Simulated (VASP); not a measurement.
# NbN with LDA: from relaxation to properties, part 6 of 6

What structure does NbN take at this level, and what are its properties? The start is a cell from a database of measured crystal structures.

VASP 6.6.1; LDA; plane waves and PAW (Nb_sv, N).

Still holding for the runs below: The k-mesh is coarse for a metal.

So far. Step 13 (Volume scan with LDA, volume scale 1.04): The run ends at a pressure of -12.91 GPa.

### Step 14. Volume scan with LDA, volume scale 1.06

File INCAR:

```
SYSTEM = NbN
PREC = Accurate
ENCUT = 520
EDIFF = 1E-06
NELM = 100
ISMEAR = 0
SIGMA = 0.05
LREAL = .FALSE.
ALGO = Normal
GGA = CA
NBANDS = 24
LASPH = .TRUE.
LORBIT = 11
LWAVE = .FALSE.
LCHARG = .FALSE.
KPAR = 4
ISIF = 2
```

File POSCAR:

```
NbN
1.0
    3.0018878831      0.0000000000      0.0000000000
   -1.5009439415      2.5997111661      0.0000000000
    0.0000000000      0.0000000000      5.5756368495
Nb N
2 2
Direct
    0.3333333333      0.6666666667      0.2500000000
    0.6666666667      0.3333333333      0.7500000000
    0.0000000000      0.0000000000      0.0000000000
    0.0000000000      0.0000000000      0.5000000000
```

File KPOINTS:

```
Automatic mesh
0
Gamma
8 8 4
0 0 0
```

Potentials, in the order of the species: Nb_sv and N (LDA family, release 64).

The run is started by

```sh
$ mpirun -np 4 vasp_std
```

The log of the run:

```text
[... set-up lines as in an earlier step ...]
 entering main loop
       N       E                     dE             d eps       ncg     rms          rms(c)
DAV:   1     0.427285551024E+03    0.42729E+03   -0.19995E+04  1440   0.160E+03
DAV:   2    -0.101778104424E+02   -0.43746E+03   -0.42450E+03  1672   0.647E+02
DAV:   3    -0.507394387299E+02   -0.40562E+02   -0.39700E+02  2720   0.147E+02
DAV:   4    -0.524878172918E+02   -0.17484E+01   -0.17442E+01  2120   0.268E+01
[...]
DAV:  11    -0.461599636697E+02    0.70779E-04   -0.61903E-04  2352   0.274E-01    0.393E-02
DAV:  12    -0.461599605093E+02    0.31604E-05   -0.29496E-05  2456   0.528E-02    0.861E-03
DAV:  13    -0.461599605373E+02   -0.27962E-07   -0.22000E-06  1448   0.214E-02
   1 F= -.46159961E+02 E0= -.46159827E+02  d E =-.267800E-03
```

The job ended after 11 s (4 MPI ranks of AMD EPYC 7R43, shared host; peak memory 0.5 GiB; 40 s of CPU time).

OUTCAR, selected parts (step 14):

```text
  Total       -4.9905646     -4.9905646     -5.0169237     -0.0000000     -0.0000000     -0.0000000
  in kB     -183.7579839   -183.7579839   -184.7285554     -0.0000000     -0.0000000     -0.0000000
  external PRESSURE =    -184.0815078 kB  Pullay stress =       0.0000000 kB

 POSITION                                       TOTAL-FORCE (eV/Angst)
 -----------------------------------------------------------------------------------
     -0.00000      1.73314      1.39391        -0.000000     -0.000000      0.000000
      1.50094      0.86657      4.18173         0.000000      0.000000      0.000000
      0.00000      0.00000      0.00000         0.000000      0.000000      0.000000
      0.00000      0.00000      2.78782         0.000000      0.000000      0.000000
 -----------------------------------------------------------------------------------
    total drift:                               -0.000000      0.000000     -0.000000

  FREE ENERGIE OF THE ION-ELECTRON SYSTEM (eV)
  ---------------------------------------------------
  free  energy   TOTEN  =       -46.1599605373 eV

  energy  without entropy=      -46.1596927372  energy(sigma->0) =      -46.15982664

[... 1 part as in an earlier step ...]

[... 2 further parts left out ...]
[key lines of the parts left out:]
E-fermi :  13.0265
```

The pressure falls from -12.91 to -18.41 GPa.

The run ends at a pressure of -18.41 GPa.

### Step 15. Fit for LDA

This step: Birch-Murnaghan fit, LDA; plane waves and PAW (VASP 6.6.1).

Derived from the runs above.

This step gave:

* pressure derivative of the bulk modulus: 4.299
* r.m.s. error of the fit: 2.87e-6 eV/atom
* minimum inside the sampled range: yes
* bulk modulus: 358.2 GPa
* equilibrium volume of the fit: 10.27 Å³/atom

The energy above the fitted minimum by volume:

```tsv
volume (Å³/atom)	energy above the fitted minimum (eV/atom)
9.647	0.0468
9.852	0.0202
10.057	0.00499
10.262	-2.7e-6
10.468	0.00422
10.673	0.0167
10.878	0.0367
```

The fitted volume lies +0.05 % from the relaxed one.

### Step 16. Volume scan with LDA, volume scale 0.94 (run 2)

This step: LDA; plane waves and PAW (Nb_sv, N) (VASP 6.6.1).

INCAR is that of step 14.

File POSCAR:

```
NbN
1.0
    2.8840434383      0.0000000000      0.0000000000
   -1.4420217191      2.4976548832      0.0000000000
    0.0000000000      0.0000000000      5.3567553143
Nb N
2 2
Direct
    0.3333333333      0.6666666667      0.2500000000
    0.6666666667      0.3333333333      0.7500000000
    0.0000000000      0.0000000000      0.0000000000
    0.0000000000      0.0000000000      0.5000000000
```

KPOINTS is that of step 14.

The run is started by

```sh
$ mpirun -np 4 vasp_std
```

The log of the run:

```text
[... set-up lines as in an earlier step ...]
 entering main loop
       N       E                     dE             d eps       ncg     rms          rms(c)
[... 13 cycles as in an earlier step ...]
   1 F= -.46119230E+02 E0= -.46119220E+02  d E =-.205231E-04
```

The job ended after 9.8 s (4 MPI ranks; peak memory 0.47 GiB).

OUTCAR, selected parts (step 16):

```text
[... 6 parts as in an earlier step ...]

[... 1 further part left out ...]
[key lines of the parts left out:]
E-fermi :  15.1056
```

The pressure here is 25.34 GPa.

The run ends at a pressure of 25.34 GPa.

### Step 17. Volume scan with LDA, volume scale 0.96 (run 2)

INCAR is that of step 16.

File POSCAR:

```
NbN
1.0
    2.9043542726      0.0000000000      0.0000000000
   -1.4521771362      2.5152445817      0.0000000000
    0.0000000000      0.0000000000      5.3944801862
Nb N
2 2
Direct
    0.3333333333      0.6666666667      0.2500000000
    0.6666666667      0.3333333333      0.7500000000
    0.0000000000      0.0000000000      0.0000000000
    0.0000000000      0.0000000000      0.5000000000
```

KPOINTS is that of step 16.

The run is started by

```sh
$ mpirun -np 4 vasp_std
```

The log of the run:

```text
[... set-up lines as in an earlier step ...]
 entering main loop
       N       E                     dE             d eps       ncg     rms          rms(c)
[... 13 cycles as in an earlier step ...]
   1 F= -.46225665E+02 E0= -.46225645E+02  d E =-.406494E-04
```

Elapsed: 9.6 s, on 4 MPI ranks; peak memory 0.47 GiB; 35 s of CPU time.

OUTCAR, selected parts (step 17):

```text
[... 6 parts as in an earlier step ...]

[... 1 further part left out ...]
[key lines of the parts left out:]
E-fermi :  14.7271
```

The pressure falls from 25.34 to 16.02 GPa.

The run ends at a pressure of 16.02 GPa.

### Step 18. Volume scan with LDA, volume scale 0.98 (run 2)

INCAR is that of step 17.

File POSCAR:

```
NbN
1.0
    2.9243849350      0.0000000000      0.0000000000
   -1.4621924675      2.5325916442      0.0000000000
    0.0000000000      0.0000000000      5.4316846735
Nb N
2 2
Direct
    0.3333333333      0.6666666667      0.2500000000
    0.6666666667      0.3333333333      0.7500000000
    0.0000000000      0.0000000000      0.0000000000
    0.0000000000      0.0000000000      0.5000000000
```

KPOINTS is that of step 17.

The run is started by

```sh
$ mpirun -np 4 vasp_std
```

The log of the run:

```text
[... set-up lines as in an earlier step ...]
 entering main loop
       N       E                     dE             d eps       ncg     rms          rms(c)
[... 13 cycles as in an earlier step ...]
   1 F= -.46286583E+02 E0= -.46286548E+02  d E =-.703652E-04
```

Run time: 10 s. Hardware: 4 MPI ranks; peak memory 0.46 GiB.

Parts of OUTCAR (step 18):

```text
[... 6 parts as in an earlier step ...]

[... 1 further part left out ...]
[key lines of the parts left out:]
E-fermi :  14.3627
```

The pressure falls from 16.02 to 7.59 GPa.

The run ends at a pressure of 7.59 GPa.

### Step 19. Volume scan with LDA, volume scale 1 (run 2)

INCAR is that of step 18.

File POSCAR:

```
NbN
1.0
    2.9441448921      0.0000000000      0.0000000000
   -1.4720724460      2.5497042690      0.0000000000
    0.0000000000      0.0000000000      5.4683863589
Nb N
2 2
Direct
    0.3333333333      0.6666666667      0.2500000000
    0.6666666667      0.3333333333      0.7500000000
    0.0000000000      0.0000000000      0.0000000000
    0.0000000000      0.0000000000      0.5000000000
```

KPOINTS is that of step 18.

The run is started by

```sh
$ mpirun -np 4 vasp_std
```

The log of the run:

```text
[... set-up lines as in an earlier step ...]
 entering main loop
       N       E                     dE             d eps       ncg     rms          rms(c)
[... 13 cycles as in an earlier step ...]
   1 F= -.46306569E+02 E0= -.46306514E+02  d E =-.110624E-03
```

It took 10 s on 4 MPI ranks; peak memory 0.49 GiB; 37 s of CPU time.

Parts of OUTCAR (step 19):

```text
[... 6 parts as in an earlier step ...]

[... 1 further part left out ...]
[key lines of the parts left out:]
E-fermi :  14.0110
```

The pressure falls from 7.59 to 0.01 GPa.

The run ends at a pressure of 0.01 GPa.

### Step 20. Volume scan with LDA, volume scale 1.02 (run 2)

INCAR is that of step 19.

File POSCAR:

```
NbN
1.0
    2.9636431086      0.0000000000      0.0000000000
   -1.4818215543      2.5665902198      0.0000000000
    0.0000000000      0.0000000000      5.5046018935
Nb N
2 2
Direct
    0.3333333333      0.6666666667      0.2500000000
    0.6666666667      0.3333333333      0.7500000000
    0.0000000000      0.0000000000      0.0000000000
    0.0000000000      0.0000000000      0.5000000000
```

KPOINTS is that of step 19.

The run is started by

```sh
$ mpirun -np 4 vasp_std
```

The log of the run:

```text
[... set-up lines as in an earlier step ...]
 entering main loop
       N       E                     dE             d eps       ncg     rms          rms(c)
[... 13 cycles as in an earlier step ...]
   1 F= -.46289684E+02 E0= -.46289605E+02  d E =-.158242E-03
```

Wall time 10 s (4 MPI ranks); peak memory 0.48 GiB.

Parts of OUTCAR (step 20):

```text
[... 6 parts as in an earlier step ...]

[... 1 further part left out ...]
[key lines of the parts left out:]
E-fermi :  13.6714
```

The pressure falls from 0.01 to -6.79 GPa.

The run ends at a pressure of -6.79 GPa.

### Step 21. Volume scan with LDA, volume scale 1.04 (run 2)

INCAR is that of step 20.

File POSCAR:

```
NbN
1.0
    2.9828880836      0.0000000000      0.0000000000
   -1.4914440418      2.5832568571      0.0000000000
    0.0000000000      0.0000000000      5.5403470632
Nb N
2 2
Direct
    0.3333333333      0.6666666667      0.2500000000
    0.6666666667      0.3333333333      0.7500000000
    0.0000000000      0.0000000000      0.0000000000
    0.0000000000      0.0000000000      0.5000000000
```

KPOINTS is that of step 20.

The run is started by

```sh
$ mpirun -np 4 vasp_std
```

The log of the run:

```text
[... set-up lines as in an earlier step ...]
 entering main loop
       N       E                     dE             d eps       ncg     rms          rms(c)
[... 13 cycles as in an earlier step ...]
   1 F= -.46239727E+02 E0= -.46239622E+02  d E =-.211545E-03
```

Wall time 10 s (4 MPI ranks); peak memory 0.47 GiB; 39 s of CPU time.

From OUTCAR (step 21):

```text
[... 6 parts as in an earlier step ...]

[... 1 further part left out ...]
[key lines of the parts left out:]
E-fermi :  13.3435
```

The pressure falls from -6.79 to -12.91 GPa.

The run ends at a pressure of -12.91 GPa.

### Step 22. Volume scan with LDA, volume scale 1.06 (run 2)

INCAR is that of step 21.

File POSCAR:

```
NbN
1.0
    3.0018878831      0.0000000000      0.0000000000
   -1.5009439415      2.5997111661      0.0000000000
    0.0000000000      0.0000000000      5.5756368495
Nb N
2 2
Direct
    0.3333333333      0.6666666667      0.2500000000
    0.6666666667      0.3333333333      0.7500000000
    0.0000000000      0.0000000000      0.0000000000
    0.0000000000      0.0000000000      0.5000000000
```

KPOINTS is that of step 21.

The run is started by

```sh
$ mpirun -np 4 vasp_std
```

The log of the run:

```text
[... set-up lines as in an earlier step ...]
 entering main loop
       N       E                     dE             d eps       ncg     rms          rms(c)
[... 13 cycles as in an earlier step ...]
   1 F= -.46159961E+02 E0= -.46159827E+02  d E =-.267800E-03
```

Elapsed: 11 s, on 4 MPI ranks; peak memory 0.49 GiB; 39 s of CPU time.

Parts of OUTCAR (step 22):

```text
[... 6 parts as in an earlier step ...]

[... 1 further part left out ...]
[key lines of the parts left out:]
E-fermi :  13.0265
```

The pressure falls from -12.91 to -18.41 GPa.

The run ends at a pressure of -18.41 GPa.

### Step 23. Side by side

Times are for 4 MPI ranks of AMD EPYC 7R43, shared host. The series side by side:

```tsv
no.	volume scale	energy above the lowest point (meV/atom)	pressure (GPa)	time	memory (GiB)
1	0.94	46.82	25.34	9.8 s	0.49
2	0.94	46.82	25.34	9.8 s	0.47
3	0.96	20.22	16.02	10 s	0.47
4	0.96	20.22	16.02	9.6 s	0.47
5	0.98	4.99	7.586	10 s	0.47
6	0.98	4.99	7.586	10 s	0.46
7	1	0	0.01401	10 s	0.49
8	1	0	0.01401	10 s	0.49
9	1.02	4.23	-6.787	10 s	0.49
10	1.02	4.23	-6.787	10 s	0.48
11	1.04	16.72	-12.91	10 s	0.49
12	1.04	16.72	-12.91	10 s	0.47
13	1.06	36.67	-18.41	11 s	0.5
14	1.06	36.67	-18.41	11 s	0.49
```

### Step 24. Fit for LDA

This step: Birch-Murnaghan fit, LDA; plane waves and PAW (VASP 6.6.1).

This step runs nothing: it gathers the runs above.

The energy above the fitted minimum by volume:

```tsv
volume (Å³/atom)	energy above the fitted minimum (eV/atom)
9.647	0.0468
9.852	0.0202
10.057	0.00499
10.262	-2.7e-6
10.468	0.00422
10.673	0.0167
10.878	0.0367
```

The fitted volume lies +0.05 % from the relaxed one.

### Step 25. Summary of results

```json
{
  "relaxed volume": "10.26 Å³/atom",
  "relaxed conventional cell a, b, c": "2.944, 2.944, 5.468 Å; angles 90.0, 90.0, 120.0°",
  "space group after relaxing, within 0.02 Å": "P6_3/mmc (No. 194)",
  "band gap": "none, a metal",
  "DOS at the Fermi level": "0.767 states/eV/cell",
  "highest zone-centre mode": "675 cm⁻¹",
  "bulk modulus from the fit": "358 GPa",
  "volume from the fit": "10.3 Å³/atom"
}
```

In words: With LDA, NbN relaxes to 10.26 Å³/atom in space group P6_3/mmc (held by the symmetry of the run), comes out as a metal and has a bulk modulus of 358 GPa at fixed shape and positions, an upper bound. Against the listed cell the volume lies -2.8 % (a -0.8 %, c -1.3 %). Band structure (LDA): Of the bands kept, 2 cross the Fermi level on this path. Zone-centre phonons (LDA): The highest mode in this list at Γ, 675.5 cm⁻¹, is mostly motion of N (100 % of the kinetic energy). The scan held shape and positions, so its modulus is an upper bound, and a miss against the measured one is not the functional's alone. Spin-orbit coupling is left out; it would split some degenerate bands. The k-sampling is coarse for a metal, so the Fermi level, pressures and the shape of the cell carry errors. Modes at Γ alone can't show that the crystal is stable at other wave vectors. No search among competing phases was made, and a listed structure need not be the one stable at ambient conditions. All values are for a static lattice at zero temperature.

[Lines on the potential files, build, host, timing and source positions are cut from VASP's logs without a mark.]

[Logs are printed without paths, hosts, clocks, repeated set-up lines and the standing remarks that a program may print on its own settings, such as how far it seeks lower states.]

[Hosts, paths, dates, database ids (printed as entryN), source tags and the programs' standing remarks are cut or masked in the printed files.]

[A measured line is paired with the nearest computed mode of its activity, which favours agreement.]

[In band tables of VASP the shares of atoms and orbitals are scaled to a sum of 1 inside the atoms' spheres.]
